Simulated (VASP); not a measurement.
The cell holds one Pt (fcc) (100) slab, with vacuum along c, ions free to move until forces fall under 0.03 eV/Å, no reconstruction beyond this cell, dipole correction on.

Data:

```
Pt
1.0
    2.80490     0.00000     0.00000
    0.00000     2.80490     0.00000
    0.00000     0.00000    31.04568
Pt
8
Direct
  0.00000   0.50000   0.27752
  0.50000   0.00000   0.33989
  0.00000   0.50000   0.40373
  0.50000   0.00000   0.46789
  0.00000   0.50000   0.53211
  0.50000   0.00000   0.59627
  0.00000   0.50000   0.66011
  0.50000   0.00000   0.72248
```

Level of theory: PBE GGA, VASP's PBE PAW potentials (set 64) (plane waves; VASP). Settings: 400 eV cut-off, 10×10×1 Γ-centred mesh, first-order Methfessel-Paxton smearing of 0.10 eV, potentials Pt.

Slab and bulk use different k-meshes, so the surface energy is good to a few per cent at best. Unless said otherwise, spin-orbit coupling is left out, though it shifts the bands of the heavy elements here.

**Question.** Predict its surface energy, work function, band gap (on the k-mesh).

**Answer.** 
```yaml
surface_energy: 114 meV/Å²
work_function: 5.69 eV
band gap (on the k-mesh): none (metal, semimetal or under 0.01 eV)
```

Measured: work function 5.75 eV (computed value off by -0.06 eV), as given by Abhirup Patra et al., Proceedings of the National Academy of Sciences (2017), arXiv:1702.08515.

The cell is a thin slab with vacuum, built from Pt (fcc): (100) face.
